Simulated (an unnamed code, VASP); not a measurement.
## B2O3 (P3_121) in two plane-wave programs

Wanted: the spread between two codes on one cell, functional and k mesh. The cell is taken from a series of runs on this material, whose earlier steps may have relaxed, scaled, displaced or heated it; both programs get it as it stands.

Method: plane waves, with VASP 6.6.1 beside it; PBEsol, in the unnamed code.

### Step 1. Set-up

It takes space group P3_121 (No. 152, trigonal). Conventional cell: a = 4.337 Å, b = 4.337 Å, c = 8.309 Å, α = 90.00°, β = 90.00°, γ = 120.00°. Nearest to B lie 3 O at 1.37 Å. O has 2 B at 1.37 Å nearest. Nearest to O lie 2 B at 1.37 Å. Farther neighbours and most contacts between anions are not listed.

As a file:

```xyz
15
Lattice="4.3374 0.0000 0.0000 -2.1687 3.7563 0.0000 0.0000 0.0000 8.3090" Properties=species:S:1:pos:R:3 pbc="T T T"
B     2.0164    2.2689    6.4394
B     3.1255    0.8756    3.6697
B     1.3642    0.6118    0.9000
B    -0.8045    3.1445    4.6393
B     0.9568    2.8807    1.8696
B    -0.1523    1.4874    7.4090
O    -0.5465    2.0666    3.8329
O     0.6522    2.2497    6.6026
O    -0.1057    3.1963    1.0632
O    -1.8310    3.1713    5.5393
O     3.6619    0.0000    2.7697
O     0.3377    0.5850    8.3090
O     2.0630    0.5601    4.4761
O     1.6222    1.6897    1.7064
O     2.8209    1.5066    7.2458
```

### Step 2. VASP: relaxation of cell and atoms, PBEsol

The relaxed volume is the usual yardstick between codes: in a stiff, nearly cubic crystal its relative difference is about their pressure difference at one cell divided by the bulk modulus.

Lines of VASP's logs that name or quote its potential files are left out.

INCAR

```
SYSTEM = B2O3
PREC = Accurate
ENCUT = 600
EDIFF = 1E-07
NELM = 120
ISMEAR = -1
SIGMA = 0.01
LREAL = .FALSE.
ALGO = Normal
GGA = PS
NBANDS = 51
LORBIT = 11
LWAVE = .FALSE.
LCHARG = .FALSE.
ISIF = 3
IBRION = 2
NSW = 80
EDIFFG = -0.005
LASPH = .TRUE.
GGA_COMPAT = .FALSE.
NELMIN = 4
EFERMI = MIDGAP
KPAR = 4
```

POSCAR

```
B2O3
1.0
    4.3374170000      0.0000000000      0.0000000000
   -2.1687090000      3.7563130000      0.0000000000
    0.0000000000      0.0000000000      8.3090240000
B O
6 9
Direct
    0.7669059466      0.6040349834      0.7749875516
    0.8371297095      0.2330944955      0.4416542183
    0.3959654587      0.1628707326      0.1083208850
    0.2330947966      0.8371294084      0.5583456613
    0.6040352845      0.7669056455      0.2250123280
    0.1628710337      0.3959651576      0.8916789946
    0.1490961737      0.5501765630      0.4612955143
    0.4498238791      0.5989193801      0.7946288477
    0.4010810620      0.8509042683      0.1279621810
    0.0000003716      0.8442674436      0.6666666065
    0.8442677447      0.0000000705      0.3333332731
    0.1557329985      0.1557326974      0.9999999398
    0.5501768641      0.1490958726      0.5387043653
    0.5989196812      0.4498235780      0.2053710320
    0.8509045694      0.4010807609      0.8720376986
```

KPOINTS

```
Automatic mesh
0
Gamma
7 7 4
0 0 0
```

Potentials, in the order of the species: B and O (PBE family, release 64).

Launch:

```sh
$ mpirun -np 4 vasp_std
```

Numbers of over 12 decimals in the logs are rounded to 6 here.

Log:

```text
[banner, memory and clock lines left out]
running    4 mpi-ranks, on    1 nodes
 distrk:  each k-point on    1 cores,    4 groups
 distr:  one band on    1 cores,    1 groups

 POSCAR found type information on POSCAR B O
 POSCAR found :  2 types and      15 ions
|                                                                             |
|               ----> ADVICE to this user running VASP <----                  |
|                                                                             |
|     You enforced a specific xc type in the INCAR file but a different       |
|     [... a line on the potential file left out ...]
|     I HOPE YOU KNOW WHAT YOU ARE DOING!                                     |
|                                                                             |

 LDA part: xc-table for (Slater+PW92), standard interpolation
 POSCAR, INCAR and KPOINTS ok, starting setup
 FFT: planning ... GRIDC
 FFT: planning ... GRID_SOFT
 FFT: planning ... GRID
 WAVECAR not read
 entering main loop
       N       E                     dE             d eps       ncg     rms          rms(c)
DAV:   1     0.418139880307E+03    0.41814E+03   -0.43174E+04  2856   0.152E+03
DAV:   2    -0.108126130262E+03   -0.52627E+03   -0.51165E+03  3409   0.344E+02
DAV:   3    -0.134505725281E+03   -0.26380E+02   -0.26223E+02  3456   0.771E+01
DAV:   4    -0.134784844879E+03   -0.27912E+00   -0.27880E+00  3592   0.856E+00
DAV:   5    -0.134787832905E+03   -0.29880E-02   -0.29873E-02  3512   0.869E-01    0.208E+01
DAV:   6    -0.125699332174E+03    0.90885E+01   -0.29071E+01  3312   0.245E+01    0.806E+00
DAV:   7    -0.125375518692E+03    0.32381E+00   -0.75045E-01  3464   0.398E+00    0.475E+00
DAV:   8    -0.125262133549E+03    0.11339E+00   -0.37745E-01  3552   0.301E+00    0.489E-01
DAV:   9    -0.125258502438E+03    0.36311E-02   -0.21352E-02  3304   0.737E-01    0.199E-01
DAV:  10    -0.125259194174E+03   -0.69174E-03   -0.32109E-03  3656   0.256E-01    0.666E-02
DAV:  11    -0.125259363911E+03   -0.16974E-03   -0.23841E-04  3592   0.865E-02    0.194E-02
DAV:  12    -0.125259392692E+03   -0.28781E-04   -0.30377E-05  3320   0.279E-02    0.879E-03
DAV:  13    -0.125259397237E+03   -0.45448E-05   -0.83398E-06  3440   0.196E-02    0.291E-03
DAV:  14    -0.125259397314E+03   -0.77727E-07   -0.12764E-06  3576   0.759E-03    0.109E-03
DAV:  15    -0.125259397496E+03   -0.18207E-06   -0.49062E-07  3288   0.369E-03    0.104E-03
DAV:  16    -0.125259397482E+03    0.14064E-07   -0.61657E-08  2256   0.193E-03
   1 F= -.12525940E+03 E0= -.12525940E+03  d E =-.125259E+03
[... from here on, the cycles between the ionic steps are left out ...]
   2 F= -.12525247E+03 E0= -.12525247E+03  d E =0.692395E-02
  14 F= -.12526843E+03 E0= -.12526843E+03  d E =-.880036E-04
  15 F= -.12526845E+03 E0= -.12526845E+03  d E =-.111808E-03
  16 F= -.12526849E+03 E0= -.12526849E+03  d E =-.414387E-04
  17 F= -.12526858E+03 E0= -.12526858E+03  d E =-.125170E-03
  18 F= -.12526856E+03 E0= -.12526856E+03  d E =-.110904E-03
  19 F= -.12526860E+03 E0= -.12526860E+03  d E =-.148726E-03
  20 F= -.12526864E+03 E0= -.12526864E+03  d E =-.345400E-04
  21 F= -.12526865E+03 E0= -.12526865E+03  d E =-.493128E-04
  22 F= -.12526866E+03 E0= -.12526866E+03  d E =-.123830E-04
  23 F= -.12526869E+03 E0= -.12526869E+03  d E =-.380876E-04
  24 F= -.12526869E+03 E0= -.12526869E+03  d E =-.368598E-04
 curvature:   0.52 expect dE= 0.163E-04 dE for cont linesearch  0.313E-05
 ZBRENT: bracketing found
 ZBRENT: interpolating
 opt :   1.6710  next Energy=  -125.268697 (dE=-0.460E-04)
 bond charge predicted
       N       E                     dE             d eps       ncg     rms          rms(c)
DAV:   1    -0.125268724732E+03   -0.37119E-04   -0.12543E-02  2856   0.565E-01    0.495E-02
DAV:   2    -0.125268701953E+03    0.22779E-04   -0.29663E-04  3496   0.841E-02    0.153E-02
DAV:   3    -0.125268698283E+03    0.36698E-05   -0.10403E-05  3424   0.166E-02    0.618E-03
DAV:   4    -0.125268697292E+03    0.99056E-06   -0.20641E-06  3656   0.787E-03    0.186E-03
DAV:   5    -0.125268697147E+03    0.14538E-06   -0.25422E-07  2776   0.257E-03    0.691E-04
DAV:   6    -0.125268697083E+03    0.64082E-07   -0.25384E-08  1778   0.832E-04
  25 F= -.12526870E+03 E0= -.12526870E+03  d E =-.462965E-04
 curvature:  -1.32 expect dE=-0.117E-04 dE for cont linesearch -0.177E-07
 trial: gam= 0.16199 g(F)=  0.717E-05 g(S)=  0.170E-05 ort = 0.117E-05 (trialstep = 0.529E+00)
 search vector abs. value=  0.119E-04
 reached required accuracy - stopping structural energy minimisation
```

Parts of OUTCAR (step 2):

```text
ion  position               nearest neighbor table
   1  0.767  0.604  0.775-  10 1.37  15 1.37   8 1.37
   2  0.837  0.233  0.442-  11 1.37  13 1.37   7 1.37
   3  0.396  0.163  0.108-  12 1.37  14 1.37   9 1.37
   4  0.233  0.837  0.558-  10 1.37   7 1.37  13 1.37
   5  0.604  0.767  0.225-  11 1.37   9 1.37  14 1.37
   6  0.163  0.396  0.892-  12 1.37   8 1.37  15 1.37
   7  0.149  0.550  0.461-   4 1.37   2 1.37
   8  0.450  0.599  0.795-   6 1.37   1 1.37
   9  0.401  0.851  0.128-   5 1.37   3 1.37
  10  0.000  0.844  0.667-   1 1.37   4 1.37
  11  0.844  0.000  0.333-   5 1.37   2 1.37
  12  0.156  0.156  1.000-   6 1.37   3 1.37
  13  0.550  0.149  0.539-   2 1.37   4 1.37
  14  0.599  0.450  0.205-   3 1.37   5 1.37
  15  0.851  0.401  0.872-   1 1.37   6 1.37

  LATTYP: Found a hexagonal cell.
 ALAT       =     4.3374170000
 C/A-ratio  =     1.9156617867

 Subroutine GETGRP returns: Found  6 space group operations
 (whereof  2 operations were pure point group operations)

The static configuration has the point symmetry C_2 .
 The point group associated with its full space group is D_3 .

 Found     28 irreducible k-points:

   k-points           NKPTS =     28   k-points in BZ     NKDIM =     28   number of bands    NBANDS=     51

   dimension x,y,z NGX =    36 NGY =   36 NGZ =   70
   dimension x,y,z NGXF=    72 NGYF=   72 NGZF=  140

   ENCUT  =  600.0 eV  44.10 Ry    6.64 a.u.   8.66  8.66 16.60*2*pi/ulx,y,z

   NELECT =      72.0000    total number of electrons

 k-points in reciprocal lattice and weights: Automatic mesh
   0.00000000  0.00000000  0.00000000       0.005
   0.14285714  0.00000000  0.00000000       0.031
   0.28571429 -0.00000000  0.00000000       0.031
   0.42857143  0.00000000  0.00000000       0.031
   0.14285714  0.14285714  0.00000000       0.031
   0.28571429  0.14285714  0.00000000       0.061
   0.42857143  0.14285714  0.00000000       0.031
   0.28571429  0.28571429  0.00000000       0.031
   0.00000000  0.00000000  0.25000000       0.010
[...]
0.42857143  0.14285714  0.50000000       0.031
   0.28571429  0.28571429  0.50000000       0.031

 average (electrostatic) potential at core
       1 -31.1596       2 -31.1596       3 -31.1595       4 -31.1596       5 -31.1596
       6 -31.1596       7 -73.3271       8 -73.3271       9 -73.3271      10 -73.3216
      11 -73.3216      12 -73.3216      13 -73.3271      14 -73.3271      15 -73.3271

 E-fermi :   3.2785

 k-point     1 :       0.0000    0.0000    0.0000
  band No.  band energies     occupation
    ...
     32      -0.6220      2.00000
     33      -0.4186      2.00000
     34      -0.4186      2.00000
     35      -0.1850      2.00000
     36      -0.1800      2.00000
     37       6.5915      0.00000
     38       6.7983      0.00000
     39       6.7983      0.00000
     40       7.4991      0.00000
     41       9.9239      0.00000
    ...

 k-point     2 :       0.1429    0.0000    0.0000
  band No.  band energies     occupation
    ...
     32      -0.5473      2.00000
     33      -0.5107      2.00000
     34      -0.4444      2.00000
     35      -0.1423      2.00000
     36      -0.1190      2.00000
     37       6.6547      0.00000
     38       6.9388      0.00000
     39       7.0506      0.00000
     40       7.8599      0.00000
     41       9.7905      0.00000
    ...

 k-point     3 :       0.2857   -0.0000    0.0000
  band No.  band energies     occupation
    ...
     32      -0.4321      2.00000
     33      -0.3085      2.00000
     34      -0.2820      2.00000
     35      -0.0536      2.00000
     36      -0.0029      2.00000
     37       6.7623      0.00000
     38       7.3690      0.00000
     39       7.6373      0.00000
     40       8.7491      0.00000
     41       9.4191      0.00000
    ...

  Total        0.0080257      0.0080257     -0.0199725     -0.0000000      0.0000000      0.0000000
  in kB        0.0946977      0.0946977     -0.2356622     -0.0000000      0.0000000      0.0000000
  external PRESSURE =      -0.0154223 kB  Pullay stress =       0.0000000 kB

  energy-cutoff  :      600.00
  volume of cell :      135.79
      direct lattice vectors                 reciprocal lattice vectors
     4.344771144 -0.000000001 -0.000000000     0.230161720  0.132883973 -0.000000000
    -2.172386074  3.762681874  0.000000000     0.000000000  0.265767884 -0.000000000
     0.000000000  0.000000000  8.305934660     0.000000000 -0.000000000  0.120395842

 POSITION                                       TOTAL-FORCE (eV/Angst)
 -----------------------------------------------------------------------------------
      2.01407      2.26748      6.43256        -0.003783      0.001529      0.001918
      3.12905      0.88471      3.66391         0.003216      0.002511      0.001918
      1.37405      0.61049      0.89527         0.000567     -0.004041      0.001918
     -0.79834      3.15219      4.64202         0.000567      0.004041     -0.001918
      0.95666      2.87797      1.87338         0.003216     -0.002511     -0.001918
     -0.15832      1.49520      7.41067        -0.003783     -0.001529     -0.001918
     -0.54410      2.07900      3.81942         0.001510     -0.000377     -0.001222
      0.64397      2.25197      6.58806        -0.000429      0.001496     -0.001222
     -0.09987      3.19439      1.05077        -0.001081     -0.001120     -0.001222
     -1.83366      3.17599      5.53729        -0.000515      0.000893      0.000000
      3.66732      0.00000      2.76864         0.001031     -0.000000      0.000000
      0.33873      0.58669      8.30593        -0.000515     -0.000893      0.000000
      2.07252      0.56829      4.48652        -0.001081      0.001120      0.001222
      1.62828      1.68368      1.71787         0.001510      0.000377      0.001222
      2.81636      1.51071      7.25516        -0.000429     -0.001496      0.001222
 -----------------------------------------------------------------------------------
    total drift:                               -0.002288      0.000618      0.002961

  FREE ENERGIE OF THE ION-ELECTRON SYSTEM (eV)
  ---------------------------------------------------
  free  energy   TOTEN  =      -125.2686970829 eV

  energy  without entropy=     -125.2686970829  energy(sigma->0) =     -125.26869708

 reached required accuracy - stopping structural energy minimisation

 total charge
# of ion       s       p       d       tot
------------------------------------------
    1        0.721   1.415   0.000   2.136
    2        0.721   1.415   0.000   2.136
    3        0.721   1.415   0.000   2.136
    4        0.721   1.415   0.000   2.136
    5        0.721   1.415   0.000   2.136
    6        0.721   1.415   0.000   2.136
    7        1.546   3.694   0.000   5.240
    8        1.546   3.694   0.000   5.240
    9        1.546   3.694   0.000   5.240
   10        1.544   3.712   0.000   5.256
   11        1.544   3.712   0.000   5.256
   12        1.544   3.712   0.000   5.256
   13        1.546   3.694   0.000   5.240
   14        1.546   3.694   0.000   5.240
   15        1.546   3.694   0.000   5.240
--------------------------------------------------
tot         18.230  41.792   0.000  60.022

[... 3 further parts left out ...]
```

(Part 1 of 2 ends here.)

[Lines on the potential files, build, host, timing and source positions are cut from VASP's logs without a mark.]

[Logs are printed without paths, hosts, clocks, repeated set-up lines and the standing remarks that a program may print on its own settings, such as how far it seeks lower states.]

[Hosts, paths, dates, database ids (printed as entryN), source tags and the programs' standing remarks are cut or masked in the printed files.]

[VASP runs that did not converge can be left out without a line of their own.]
